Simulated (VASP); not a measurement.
# B5W2 (R-3m) in VASP: a series of runs

One crystal, B5W2, is run at these levels: PBE; tasks: single point.

Program: VASP 6.6.1. These are calculated values, not measurements. Logs are shortened: lines on timing, memory, paths and dates and some standing lists are left out, and cuts for length are marked.

### 1 The crystal as given

It takes space group R-3m (No. 166, trigonal). Conventional cell: a = 3.095 Å, b = 3.095 Å, c = 21.400 Å, α = 90.00°, β = 90.00°, γ = 120.00°. B (site symmetry 3m) has 6 B at 1.83 to 1.96 Å as nearest neighbours. B (site symmetry 3m) is surrounded by 3 B at 1.79 Å. Around B (site symmetry -3m) lie 6 B at 1.83 Å. W (site symmetry 3m) is surrounded by 13 B at 2.32 to 2.63 Å.

### 2 Single point, PBE

The input, INCAR:

```
SYSTEM = B5W2
ALGO = Fast ; EDIFF = 1E-7
ENCUT = 520 ; GGA = PE
ISIF = 2 ; ISMEAR = 0
LASPH = .TRUE. ; LCHARG = .FALSE.
LREAL = .FALSE. ; LWAVE = .FALSE.
NBANDS = 30 ; NELM = 100
PREC = Accurate ; SIGMA = 0.1
```

The input, KPOINTS:

```
k-points
0
G
  15 15 15
  0 0 0
```

The input, POSCAR:

```
B5W2
1.0
    1.5475417438      0.8934736424      7.1332834475
   -1.5475417438      0.8934736424      7.1332834475
    0.0000000000     -1.7869472847      7.1332834475
B W
5 2
Direct
    0.1852275337      0.1852275337      0.1852275337
    0.8147724663      0.8147724663      0.8147724663
    0.3310295744      0.3310295744      0.3310295744
    0.6689704256      0.6689704256      0.6689704256
    0.5000000000      0.5000000000      0.5000000000
    0.0767644504      0.0767644504      0.0767644504
    0.9232355496      0.9232355496      0.9232355496
```

Potentials or basis: VASP PAW PBE potentials, release 64 (B, W_sv).

Run with:

```console
> cat potpaw_PBE.64/B/POTCAR potpaw_PBE.64/W_sv/POTCAR > POTCAR
> mpirun -np 1 vasp_std > vasp.out
```

OUTCAR:

```text
SYSTEM = B5W2
   EDIFF = 1E-7
   ENCUT = 520
   GGA = PE
   ISIF = 2
   ISMEAR = 0
   LASPH = .TRUE.
   LREAL = .FALSE.
   NELM = 100
   PREC = Accurate

 ion  position               nearest neighbor table
   1  0.185  0.185  0.185-   5 1.83   5 1.83   5 1.83   2 1.96   2 1.96   2 1.96   6 2.32   7 2.35
                             7 2.35   7 2.35
   2  0.815  0.815  0.815-   5 1.83   5 1.83   5 1.83   1 1.96   1 1.96   1 1.96   7 2.32   6 2.35
                             6 2.35   6 2.35
   3  0.331  0.331  0.331-   4 1.79   4 1.79   4 1.79   7 2.39   7 2.39   7 2.39   6 2.46   6 2.46
                             6 2.46
   4  0.669  0.669  0.669-   3 1.79   3 1.79   3 1.79   6 2.39   6 2.39   6 2.39   7 2.46   7 2.46
                             7 2.46
   5  0.500  0.500  0.500-   1 1.83   2 1.83   1 1.83   1 1.83   2 1.83   2 1.83   6 2.63   7 2.63
                             6 2.63   7 2.63   6 2.63   7 2.63
   6  0.077  0.077  0.077-   1 2.32   2 2.35   2 2.35   2 2.35   4 2.39   4 2.39   4 2.39   3 2.46
                             3 2.46   3 2.46   5 2.63   5 2.63   5 2.63   7 3.29
   7  0.923  0.923  0.923-   2 2.32   1 2.35   1 2.35   1 2.35   3 2.39   3 2.39   3 2.39   4 2.46
                             4 2.46   4 2.46   5 2.63   5 2.63   5 2.63   6 3.29

  LATTYP: Found a trigonal (rhomboedric) cell.
 ALAT       =     7.3537006562
 COS(alpha) =     0.9114266958

  Lattice vectors:

 A1 = (   1.5475417438,   0.8934736424,   7.1332834475)
 A2 = (  -1.5475417438,   0.8934736424,   7.1332834475)
 A3 = (   0.0000000000,  -1.7869472847,   7.1332834475)

Analysis of symmetry for initial positions (statically):
=====================================================================
 Subroutine PRICEL returns:
 Original cell was already a primitive cell.

 Routine SETGRP: Setting up the symmetry group for a
 trigonal (rhombohedral) supercell.

 Subroutine GETGRP returns: Found 12 space group operations
 (whereof 12 operations were pure point group operations)
 out of a pool of 12 trial point group operations.

The static configuration has the point symmetry D_3d.

Analysis of symmetry for dynamics (positions and initial velocities):
=====================================================================
 Subroutine PRICEL returns:
 Original cell was already a primitive cell.

 Routine SETGRP: Setting up the symmetry group for a
 trigonal (rhombohedral) supercell.

 Subroutine GETGRP returns: Found 12 space group operations
 (whereof 12 operations were pure point group operations)
 out of a pool of 12 trial point group operations.

The dynamic configuration has the point symmetry D_3d.

 Subroutine INISYM returns: Found 12 space group operations
 (whereof 12 operations are pure point group operations),
 and found     1 'primitive' translations

----------------------------------------------------------------------------------------

                                     Primitive cell

  volume of cell :      59.1786

  direct lattice vectors                    reciprocal lattice vectors
     1.547541744  0.893473642  7.133283448     0.323093062  0.186537866  0.046729299
    -1.547541744  0.893473642  7.133283448    -0.323093062  0.186537866  0.046729299
     0.000000000 -1.786947285  7.133283448     0.000000000 -0.373075732  0.046729299

  length of vectors
     7.353700656  7.353700656  7.353700656     0.375990863  0.375990863  0.375990863

  position of ions in fractional coordinates (direct lattice)
     0.185227534  0.185227534  0.185227534
     0.814772466  0.814772466  0.814772466
     0.331029574  0.331029574  0.331029574
     0.668970426  0.668970426  0.668970426
     0.500000000  0.500000000  0.500000000
     0.076764450  0.076764450  0.076764450
     0.923235550  0.923235550  0.923235550

  ion indices of the primitive-cell ions
   primitive index   ion index
                 1           1
                 2           2
                 3           3
                 4           4
                 5           5
                 6           6
                 7           7

----------------------------------------------------------------------------------------

 KPOINTS: k-points

Automatic generation of k-mesh.
 Grid dimensions read from file:
 generate k-points for:   15   15   15

 Generating k-lattice:

  Cartesian coordinates                     Fractional coordinates (reciprocal lattice)
     0.021539537  0.012435858  0.003115287     0.066666667  0.000000000 -0.000000000
    -0.021539537  0.012435858  0.003115287     0.000000000  0.066666667 -0.000000000
     0.000000000 -0.024871715  0.003115287     0.000000000  0.000000000  0.066666667

  Length of vectors
     0.025066058  0.025066058  0.025066058

  Shift w.r.t. Gamma in fractional coordinates (k-lattice)
     0.000000000  0.000000000  0.000000000

 Subroutine IBZKPT returns following result:
 ===========================================

 Found    344 irreducible k-points:

 Following reciprocal coordinates:
            Coordinates               Weight
  0.000000  0.000000  0.000000      1.000000
  0.066667 -0.000000  0.000000      6.000000
  0.133333  0.000000  0.000000      6.000000
  0.200000  0.000000  0.000000      6.000000
  0.266667  0.000000  0.000000      6.000000
  0.333333  0.000000  0.000000      6.000000
[... 16 lines left out ...]
  0.133333  0.133333 -0.000000      6.000000
  0.200000  0.133333  0.000000     12.000000
 [... further k-points ...]
   k-points           NKPTS =    344   k-points in BZ     NKDIM =    344   number of bands    NBANDS=     30
   number of dos      NEDOS =    301   number of ions     NIONS =      7
   total plane-waves  NPLWV = 175616
   dimension x,y,z NGX =    56 NGY =   56 NGZ =   56
   dimension x,y,z NGXF=   112 NGYF=  112 NGZF=  112
   ions per type =               5   2
   NGX,Y,Z   is equivalent  to a cutoff of  12.66, 12.66, 12.66 a.u.
   NGXF,Y,Z  is equivalent  to a cutoff of  25.32, 25.32, 25.32 a.u.
 SYSTEM =  B5W2
   PREC   = accura    normal or accurate (medium, high low for compatibility)
   ISTART =      0    job   : 0-new  1-cont  2-samecut
   ICHARG =      2    charge: 1-file 2-atom 10-const
   ISPIN  =      1    spin polarized calculation?
   LNONCOLLINEAR =      F non collinear calculations
   LSORBIT =      F    spin-orbit coupling
   LASPH  =      T    aspherical Exc in radial PAW
   ENCUT  =  520.0 eV  38.22 Ry    6.18 a.u.  13.67 13.67 13.67*2*pi/ulx,y,z
   NELM   =    100;   NELMIN=  2; NELMDL= -5     # of ELM steps
   EDIFF  = 0.1E-06   stopping-criterion for ELM
   LREAL  =      F    real-space projection
   EDIFFG = 0.1E-05   stopping-criterion for IOM
   NSW    =      0    number of steps for IOM
   IBRION =     -1    ionic relax: 0-MD 1-quasi-New 2-CG
   NFREE  =      0    steps in history (QN), initial steepest desc. (CG)
   ISIF   =      2    stress and relaxation
   ISYM   =      2    0-nonsym 1-usesym 2-fastsym
   POTIM  = 0.5000    time-step for ionic-motion
   TEBEG  =    0.0;   TEEND  =   0.0 temperature during run
   PSTRESS=    0.0 pullay stress
   NELECT =      43.0000    total number of electrons
   NUPDOWN=      -1.0000    fix difference up-down
   EMIN   =  10.00;   EMAX   =-10.00  energy-range for DOS
   EFERMI =   0.00;   METHOD = LEGACY
   ISMEAR =     0;   SIGMA  =   0.10  broadening in eV -4-tet -1-fermi 0-gaus
   EFERMI_NEDOS =   21; number of points for ismear=-14 and -15
   IALGO  =     68    algorithm
   IMIX   =      4    mixing-type and parameters
     AMIX     =   0.40;   BMIX     =  1.00
     AMIX_MAG =   1.60;   BMIX_MAG =  1.00
  volume/ion in A,a.u.               =       8.45        57.05
  Fermi-wavevector in a.u.,A,eV,Ry     =   1.471779  2.781260 29.472048  2.166134
  Thomas-Fermi vector in A             =   2.586874
   LORBIT       =      0    0 simple, 1 ext, 2 COOP (PROOUT), +10 PAW based schemes
   GGA     = PE    functional components
   LHFCALC =     F    Hartree Fock is set to
   AEXX    =    0.0000 exact exchange contribution
   IVDW    =     0    specifies the selected vdW correction
   LEPSILON=     F    determine dielectric tensor
   LRPA    =     F    only Hartree local field effects (RPA)
 non-spin polarized calculation
 RMM-DIIS sequential band-by-band and
 Gauss-broadening in eV      SIGMA  =   0.10
  energy-cutoff  :      520.00
  volume of cell :       59.18
 maximum number of plane-waves:      1610
   NGX = 27   NGY = 27   NGZ = 27

 number of electron      43.0000000 magnetization

 Free energy of the ion-electron system (eV)
  ---------------------------------------------------
  ext. energy  EPLUGINS =         0.00000000
  ---------------------------------------------------
  free energy    TOTEN  =       -57.65509343 eV

  energy without entropy =      -57.64380209  energy(sigma->0) =      -57.64944776

 E-fermi :  11.9656     XC(G=0): -13.4479

 val. band max:       11.9649980623   @ k =  -0.4000   0.4667   0.2667
 cond. band min:      11.9674574903   @ k =  -0.3333  -0.4000   0.2667
 fundamental gap:      0.0024594281
 Fermi energy:        11.9656392836

 k-point     1 :       0.0000    0.0000    0.0000
  band No.  band energies     occupation
      1     -63.0905      2.00000
      2     -63.0875      2.00000
      3     -27.5885      2.00000
      4     -27.4707      2.00000
      5     -27.1359      2.00000
      6     -27.1359      2.00000
[... 22 lines left out ...]
     29      14.3635      0.00000
     30      15.9535      0.00000

 k-point     2 :       0.0667   -0.0000    0.0000
  band No.  band energies     occupation
      1     -63.0894      2.00000
      2     -63.0864      2.00000
      3     -27.5847      2.00000
      4     -27.4679      2.00000
      5     -27.1554      2.00000
      6     -27.1478      2.00000
[... 718 lines left out ...]
 k-point    24 :       0.2000    0.1333    0.0000
  band No.  band energies     occupation
      1     -63.0836      2.00000
      2     -63.0807      2.00000
      3     -27.5632      2.00000
      4     -27.4538      2.00000
      5     -27.2570      2.00000
      6     -27.2480      2.00000
[... 22 lines left out ...]
     29      15.3313      0.00000
     30      16.2967      0.00000

 [... further k-points ...]

------------------------ aborting loop because EDIFF is reached ----------------------------------------

  FORCE on cell =-STRESS in cart. coord.  units (eV):
  Direction    XX          YY          ZZ          XY          YZ          ZX
  --------------------------------------------------------------------------------------
  -------------------------------------------------------------------------------------
  Total        0.1491121      0.1491121      0.2100159      0.0000000      0.0000000      0.0000000
  in kB        4.0369979      4.0369979      5.6858819      0.0000000      0.0000000      0.0000000
  external PRESSURE =       4.5866259 kB  Pullay stress =       0.0000000 kB

 VOLUME and BASIS-vectors are now :
 -----------------------------------------------------------------------------
  energy-cutoff  :      520.00
  volume of cell :       59.18
      direct lattice vectors                 reciprocal lattice vectors
     1.547541744  0.893473642  7.133283448     0.323093062  0.186537866  0.046729299
    -1.547541744  0.893473642  7.133283448    -0.323093062  0.186537866  0.046729299
     0.000000000 -1.786947285  7.133283448     0.000000000 -0.373075732  0.046729299

 POSITION                                       TOTAL-FORCE (eV/Angst)
 -----------------------------------------------------------------------------------
      0.00000      0.00000      3.96384         0.000000     -0.000000     -0.003921
      0.00000      0.00000     17.43601         0.000000      0.000000      0.003921
      0.00000      0.00000      7.08398         0.000000      0.000000      0.004304
      0.00000      0.00000     14.31587         0.000000     -0.000000     -0.004304
      0.00000      0.00000     10.69993         0.000000     -0.000000      0.000000
      0.00000      0.00000      1.64275         0.000000     -0.000000     -0.000707
      0.00000      0.00000     19.75710         0.000000      0.000000      0.000707
 -----------------------------------------------------------------------------------
    total drift:                               -0.000000      0.000000      0.000000

  FREE ENERGIE OF THE ION-ELECTRON SYSTEM (eV)
  ---------------------------------------------------
  free  energy   TOTEN  =       -57.6550934284 eV

  energy  without entropy=      -57.6438020925  energy(sigma->0) =      -57.64944776
```

It took 28 min on 1 thread of Intel Xeon 6975P-C (Granite Rapids), shared host; peak memory 0.8 GiB.

Results:

| Property | Result |
| --- | --- |
| Free energy | -57.6551 eV |
| Pressure | 0.5 GPa |
| Largest force | 0.004 eV/Å |
| Band gap on the k mesh | none (metal or under the smearing width) |

Forces on the atoms (eV/Å):
```
B    0.000  0.000 -0.004
B    0.000  0.000  0.004
B    0.000  0.000  0.004
B    0.000  0.000 -0.004
B    0.000  0.000  0.000
W    0.000  0.000 -0.001
W    0.000  0.000  0.001
```

Stress tensor (GPa, compression positive):
```
0.40 0.00 0.00
0.00 0.40 0.00
0.00 0.00 0.57
```

Spin-orbit coupling is left out, which matters for the levels of W.

### 3 Single point, PBE

This run uses another cell than the first one, of 7.83 Å³/atom, 0.926 times its volume.

The input, INCAR:

```
SYSTEM = B5W2
ALGO = Fast ; EDIFF = 1E-7
ENCUT = 520 ; GGA = PE
ISIF = 2 ; ISMEAR = 0
LASPH = .True. ; LCHARG = .True.
LELF = .True. ; LREAL = .False.
LVHAR = .True. ; LWAVE = .False.
NBANDS = 30 ; NELM = 100
PREC = Accurate ; SIGMA = 0.1
```

The input, KPOINTS:

```
k-points
0
Gamma
  9 9 9
  0 0 0
```

The input, POSCAR:

```
B5W2
1.0
    1.5054992485      0.8692003964      6.9766690164
   -1.5054992485      0.8692003964      6.9766690164
    0.0000000000     -1.7384007928      6.9766690164
B W
5 2
Direct
    0.1860000000      0.1860000000      0.1860000000
    0.8140000000      0.8140000000      0.8140000000
    0.3330000000      0.3330000000      0.3330000000
    0.6670000000      0.6670000000      0.6670000000
    0.5000000000      0.5000000000      0.5000000000
    0.0750000000      0.0750000000      0.0750000000
    0.9250000000      0.9250000000      0.9250000000
```

Potentials or basis: VASP PAW PBE potentials, release 64 (B, W_sv).

Run with:

```console
> cat potpaw_PBE.64/B/POTCAR potpaw_PBE.64/W_sv/POTCAR > POTCAR
> mpirun -np 1 vasp_std > vasp.out
```

It took 7.6 min on 1 thread of Intel Xeon 6975P-C (Granite Rapids), shared host; peak memory 0.46 GiB.

The run converged. Its results:

* Free energy: -57.2228 eV
* Pressure: 28.7 GPa
* Largest force: 0.420 eV/Å
* Band gap on the k mesh: none (metal or under the smearing width)

Forces in eV/Å, atoms in the order of the input:
```
B    0.000  0.000 -0.420
B    0.000  0.000  0.420
B    0.000  0.000 -0.415
B    0.000  0.000  0.415
B    0.000  0.000  0.000
W    0.000  0.000  0.399
W    0.000  0.000 -0.399
```

Stress tensor (GPa, compression positive):
```
29.85  0.00  0.00
 0.00 29.85  0.00
 0.00  0.00 26.33
```

Levels at points of the mesh, in eV from the Fermi level:
```tsv
k point	band 18	band 19	band 20	band 21	band 22	band 23	band 24	band 25
(0.00, 0.00, 0.00)	-3.68	-3.68	-2.37	-2.37	-1.88	-0.80	-0.80	0.64
```

Caveat: the pressure on the cell as given is tens of GPa.
